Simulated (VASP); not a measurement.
# LaPt3 (Pm-3m) in VASP: single point with r2SCAN

Aim: the single point of LaPt3 with r2SCAN.

Everything below comes from runs of VASP 6.6.1. Logs are shortened: lines on timing, memory, paths and dates and some standing lists are left out, and cuts for length are marked.

## (1) The cell of the first run

The structure is cubic, space group Pm-3m (No. 221). Conventional cell: a = 4.074 Å, b = 4.074 Å, c = 4.074 Å, α = 90.00°, β = 90.00°, γ = 90.00°. Within 3.8 Å of La (site symmetry m-3m) lie 12 Pt at 2.88 Å. Pt (site symmetry 4/mmm) has 4 La at 2.88 Å and 8 Pt at 2.88 Å within 3.8 Å.

## (2) Single point, r2SCAN

The input, POSCAR:

```
LaPt3
1.0
    4.0745000000      0.0000000000      0.0000000000
    0.0000000000      4.0745000000      0.0000000000
    0.0000000000      0.0000000000      4.0745000000
La Pt
1 3
Direct
    0.0000000000      0.0000000000      0.0000000000
    0.0000000000      0.5000000000      0.5000000000
    0.5000000000      0.0000000000      0.5000000000
    0.5000000000      0.5000000000      0.0000000000
```

The input, INCAR.step1:

```
PREC = Accurate
ENCUT = 550
ISMEAR = 0
SIGMA = 0.1
LREAL = False
LASPH = True
NELM = 200
NBANDS = 28
GGA = PE
ALGO = Normal
EDIFF = 1E-5
LWAVE = True
LCHARG = False
GGA_COMPAT = False
LMAXMIX = 6
```

The input, INCAR.step2:

```
PREC = Accurate
ENCUT = 550
EDIFF = 1E-6
ISMEAR = 0
SIGMA = 0.1
LREAL = False
LASPH = True
NELM = 200
ALGO = Normal
ISIF = 2
LWAVE = False
LCHARG = True
METAGGA = R2SCAN
LMIXTAU = True
LELF = True
LVHAR = True
NBANDS = 28
ISTART = 1
GGA_COMPAT = False
LMAXMIX = 6
```

The input, KPOINTS:

```
Automatic mesh
0
Gamma
  6 6 6
```

Potentials or basis: VASP PAW PBE potentials, release 64 (La, Pt).

Command:

```
cat potpaw_PBE.64/La/POTCAR potpaw_PBE.64/Pt/POTCAR > POTCAR
cp INCAR.step1 INCAR
mpirun -np 1 vasp_std > vasp.out
cp INCAR.step2 INCAR
mpirun -np 1 vasp_std > vasp.out
```

OUTCAR:

```text
PREC = Accurate
   ENCUT = 550
   EDIFF = 1E-6
   ISMEAR = 0
   LREAL = False
   LASPH = True
   NELM = 200
   ISIF = 2
   METAGGA = R2SCAN
   ISTART = 1

 ion  position               nearest neighbor table
   1  0.000  0.000  0.000-   2 2.88   3 2.88   4 2.88   2 2.88   3 2.88   2 2.88   4 2.88   2 2.88
                             3 2.88   4 2.88   3 2.88   4 2.88
   2  0.000  0.500  0.500-   1 2.88   3 2.88   4 2.88   1 2.88   4 2.88   1 2.88   3 2.88   1 2.88
                             3 2.88   4 2.88   4 2.88   3 2.88
   3  0.500  0.000  0.500-   1 2.88   2 2.88   4 2.88   1 2.88   4 2.88   2 2.88   4 2.88   4 2.88
                             1 2.88   2 2.88   1 2.88   2 2.88
   4  0.500  0.500  0.000-   1 2.88   2 2.88   3 2.88   2 2.88   3 2.88   1 2.88   3 2.88   3 2.88
                             1 2.88   2 2.88   2 2.88   1 2.88

  LATTYP: Found a simple cubic cell.
 ALAT       =     4.0745000000

  Lattice vectors:

 A1 = (   4.0745000000,   0.0000000000,   0.0000000000)
 A2 = (   0.0000000000,   4.0745000000,   0.0000000000)
 A3 = (   0.0000000000,   0.0000000000,   4.0745000000)

Analysis of symmetry for initial positions (statically):
=====================================================================
 Subroutine PRICEL returns:
 Original cell was already a primitive cell.

 Routine SETGRP: Setting up the symmetry group for a
 simple cubic supercell.

 Subroutine GETGRP returns: Found 48 space group operations
 (whereof 48 operations were pure point group operations)
 out of a pool of 48 trial point group operations.

The static configuration has the point symmetry O_h .

Analysis of symmetry for dynamics (positions and initial velocities):
=====================================================================
 Subroutine PRICEL returns:
 Original cell was already a primitive cell.

 Routine SETGRP: Setting up the symmetry group for a
 simple cubic supercell.

 Subroutine GETGRP returns: Found 48 space group operations
 (whereof 48 operations were pure point group operations)
 out of a pool of 48 trial point group operations.

The dynamic configuration has the point symmetry O_h .

 Subroutine INISYM returns: Found 48 space group operations
 (whereof 48 operations are pure point group operations),
 and found     1 'primitive' translations

----------------------------------------------------------------------------------------

                                     Primitive cell

  volume of cell :      67.6430

  direct lattice vectors                    reciprocal lattice vectors
     4.074500000  0.000000000  0.000000000     0.245428887  0.000000000  0.000000000
     0.000000000  4.074500000  0.000000000     0.000000000  0.245428887  0.000000000
     0.000000000  0.000000000  4.074500000     0.000000000  0.000000000  0.245428887

  length of vectors
     4.074500000  4.074500000  4.074500000     0.245428887  0.245428887  0.245428887

  position of ions in fractional coordinates (direct lattice)
     0.000000000  0.000000000  0.000000000
     0.000000000  0.500000000  0.500000000
     0.500000000  0.000000000  0.500000000
     0.500000000  0.500000000  0.000000000

  ion indices of the primitive-cell ions
   primitive index   ion index
                 1           1
                 2           2
                 3           3
                 4           4

----------------------------------------------------------------------------------------

 KPOINTS: Automatic mesh

Automatic generation of k-mesh.
 Grid dimensions read from file:
 generate k-points for:    6    6    6

 Generating k-lattice:

  Cartesian coordinates                     Fractional coordinates (reciprocal lattice)
     0.040904814  0.000000000  0.000000000     0.166666667  0.000000000  0.000000000
     0.000000000  0.040904814  0.000000000     0.000000000  0.166666667  0.000000000
     0.000000000  0.000000000  0.040904814     0.000000000  0.000000000  0.166666667

  Length of vectors
     0.040904814  0.040904814  0.040904814

  Shift w.r.t. Gamma in fractional coordinates (k-lattice)
     0.000000000  0.000000000  0.000000000

 Subroutine IBZKPT returns following result:
 ===========================================

 Found     20 irreducible k-points:

 Following reciprocal coordinates:
            Coordinates               Weight
  0.000000  0.000000  0.000000      1.000000
  0.166667  0.000000  0.000000      6.000000
  0.333333  0.000000  0.000000      6.000000
  0.500000  0.000000  0.000000      3.000000
  0.166667  0.166667  0.000000     12.000000
  0.333333  0.166667  0.000000     24.000000
[... 12 lines left out ...]
  0.500000  0.500000  0.333333      6.000000
  0.500000  0.500000  0.500000      1.000000
   k-points           NKPTS =     20   k-points in BZ     NKDIM =     20   number of bands    NBANDS=     28
   number of dos      NEDOS =    301   number of ions     NIONS =      4
   total plane-waves  NPLWV =  32768
   dimension x,y,z NGX =    32 NGY =   32 NGZ =   32
   dimension x,y,z NGXF=    64 NGYF=   64 NGZF=   64
   ions per type =               1   3
   NGX,Y,Z   is equivalent  to a cutoff of  13.06, 13.06, 13.06 a.u.
   NGXF,Y,Z  is equivalent  to a cutoff of  26.11, 26.11, 26.11 a.u.
 SYSTEM =  unknown system
   PREC   = accura    normal or accurate (medium, high low for compatibility)
   ISTART =      1    job   : 0-new  1-cont  2-samecut
   ICHARG =      0    charge: 1-file 2-atom 10-const
   ISPIN  =      1    spin polarized calculation?
   LNONCOLLINEAR =      F non collinear calculations
   LSORBIT =      F    spin-orbit coupling
   LASPH  =      T    aspherical Exc in radial PAW
   ENCUT  =  550.0 eV  40.42 Ry    6.36 a.u.   7.79  7.79  7.79*2*pi/ulx,y,z
   NELM   =    200;   NELMIN=  2; NELMDL=  0     # of ELM steps
   EDIFF  = 0.1E-05   stopping-criterion for ELM
   LREAL  =      F    real-space projection
   EDIFFG = 0.1E-04   stopping-criterion for IOM
   NSW    =      0    number of steps for IOM
   IBRION =     -1    ionic relax: 0-MD 1-quasi-New 2-CG
   NFREE  =      0    steps in history (QN), initial steepest desc. (CG)
   ISIF   =      2    stress and relaxation
   ISYM   =      2    0-nonsym 1-usesym 2-fastsym
   POTIM  = 0.5000    time-step for ionic-motion
   TEBEG  =    0.0;   TEEND  =   0.0 temperature during run
   PSTRESS=    0.0 pullay stress
   NELECT =      41.0000    total number of electrons
   NUPDOWN=      -1.0000    fix difference up-down
   EMIN   =  10.00;   EMAX   =-10.00  energy-range for DOS
   EFERMI =   0.00;   METHOD = LEGACY
   ISMEAR =     0;   SIGMA  =   0.10  broadening in eV -4-tet -1-fermi 0-gaus
   EFERMI_NEDOS =   21; number of points for ismear=-14 and -15
   IALGO  =     38    algorithm
   IMIX   =      4    mixing-type and parameters
     AMIX     =   0.40;   BMIX     =  1.00
     AMIX_MAG =   1.60;   BMIX_MAG =  1.00
  volume/ion in A,a.u.               =      16.91       114.12
  Fermi-wavevector in a.u.,A,eV,Ry     =   1.385464  2.618147 26.116512  1.919509
  Thomas-Fermi vector in A             =   2.509871
   LORBIT       =      0    0 simple, 1 ext, 2 COOP (PROOUT), +10 PAW based schemes
   METAGGA = R2SCAN    functional components
   LHFCALC =     F    Hartree Fock is set to
   AEXX    =    0.0000 exact exchange contribution
   IVDW    =     0    specifies the selected vdW correction
   LEPSILON=     F    determine dielectric tensor
   LRPA    =     F    only Hartree local field effects (RPA)
 non-spin polarized calculation
 Gauss-broadening in eV      SIGMA  =   0.10
  energy-cutoff  :      550.00
  volume of cell :       67.64
 maximum number of plane-waves:      2008
 NGX is ok and might be reduce to    32
   NGX = 15   NGY = 15   NGZ = 15

 number of electron      40.9999992 magnetization

 Free energy of the ion-electron system (eV)
  ---------------------------------------------------
  ext. energy  EPLUGINS =         0.00000000
  ---------------------------------------------------
  free energy    TOTEN  =      -187.45342505 eV

  energy without entropy =     -187.44007204  energy(sigma->0) =     -187.44674855

 E-fermi :  11.3765     XC(G=0): -13.9213

 val. band max:       11.3290400798   @ k =   0.5000   0.5000   0.5000
 cond. band min:      11.3858741693   @ k =   0.3333   0.3333   0.3333
 fundamental gap:      0.0568340895
 Fermi energy:        11.3764549893

 k-point     1 :       0.0000    0.0000    0.0000
  band No.  band energies     occupation
      1     -20.6348      2.00000
      2      -4.0905      2.00000
      3      -4.0905      2.00000
      4      -4.0905      2.00000
      5       3.3441      2.00000
      6       5.0651      2.00000
[... 20 lines left out ...]
     27      15.9064      0.00000
     28      15.9355      0.00000

 k-point     2 :       0.1667    0.0000    0.0000
  band No.  band energies     occupation
      1     -20.6184      2.00000
      2      -4.3505      2.00000
      3      -4.1287      2.00000
      4      -4.1287      2.00000
      5       3.7819      2.00000
      6       5.3562      2.00000
[... 20 lines left out ...]
     27      15.8114      0.00000
     28      16.0218      0.00000

 k-point     3 :       0.3333    0.0000    0.0000
  band No.  band energies     occupation
      1     -20.5851      2.00000
      2      -4.8107      2.00000
      3      -4.2032      2.00000
      4      -4.2032      2.00000
      5       4.8195      2.00000
      6       6.1278      2.00000
[... 20 lines left out ...]
     27      15.9205      0.00000
     28      16.2009      0.00000

 k-point     4 :       0.5000    0.0000    0.0000
  band No.  band energies     occupation
      1     -20.5684      2.00000
      2      -5.0181      2.00000
      3      -4.2395      2.00000
      4      -4.2395      2.00000
      5       5.6123      2.00000
      6       6.4544      2.00000
[... 454 lines left out ...]
     27      16.0412      0.00000
     28      16.0496      0.00000

 k-point    19 :       0.5000    0.5000    0.3333
  band No.  band energies     occupation
      1     -20.5355      2.00000
      2      -4.5283      2.00000
      3      -4.5283      2.00000
      4      -4.4260      2.00000
      5       5.0532      2.00000
      6       5.1877      2.00000
[... 20 lines left out ...]
     27      15.9950      0.00000
     28      16.0771      0.00000

 k-point    20 :       0.5000    0.5000    0.5000
  band No.  band energies     occupation
      1     -20.5355      2.00000
      2      -4.4505      2.00000
      3      -4.4505      2.00000
      4      -4.4505      2.00000
      5       4.8236      2.00000
      6       4.8236      2.00000
[... 20 lines left out ...]
     27      16.0023      0.00000
     28      16.0023      0.00000

------------------------ aborting loop because EDIFF is reached ----------------------------------------

  FORCE on cell =-STRESS in cart. coord.  units (eV):
  Direction    XX          YY          ZZ          XY          YZ          ZX
  --------------------------------------------------------------------------------------
  -------------------------------------------------------------------------------------
  Total        8.5264726      8.5264726      8.5264726      0.0000000      0.0000000     -0.0000000
  in kB      201.9561184    201.9561184    201.9561184      0.0000000      0.0000000     -0.0000000
  external PRESSURE =     201.9561184 kB  Pullay stress =       0.0000000 kB

 VOLUME and BASIS-vectors are now :
 -----------------------------------------------------------------------------
  energy-cutoff  :      550.00
  volume of cell :       67.64
      direct lattice vectors                 reciprocal lattice vectors
     4.074500000  0.000000000  0.000000000     0.245428887  0.000000000  0.000000000
     0.000000000  4.074500000  0.000000000     0.000000000  0.245428887  0.000000000
     0.000000000  0.000000000  4.074500000     0.000000000  0.000000000  0.245428887

 POSITION                                       TOTAL-FORCE (eV/Angst)
 -----------------------------------------------------------------------------------
      0.00000      0.00000      0.00000         0.000000      0.000000      0.000000
      0.00000      2.03725      2.03725         0.000000      0.000000      0.000000
      2.03725      0.00000      2.03725         0.000000      0.000000      0.000000
      2.03725      2.03725      0.00000         0.000000      0.000000      0.000000
 -----------------------------------------------------------------------------------
    total drift:                                0.000000     -0.000000     -0.000000

  FREE ENERGIE OF THE ION-ELECTRON SYSTEM (eV)
  ---------------------------------------------------
  free  energy   TOTEN  =      -187.4534250517 eV

  energy  without entropy=     -187.4400720440  energy(sigma->0) =     -187.44674855
```

It used 150 s of CPU time on 1 thread of Intel Xeon 8481C (shared host).

What came out:

- Free energy: -187.4534 eV
- Pressure: 20.2 GPa
- Band gap on the k mesh: zero (an odd number of electrons rules out a gap without spin polarisation)

Caveat: the cell stands under pressure; the PAW data sets were made with another functional, which shifts forces and pressure a little; spin-orbit coupling is left out, which moves the levels of the heavy elements.

The gap in the log of VASP goes by the Fermi energy; the results here count the filled bands.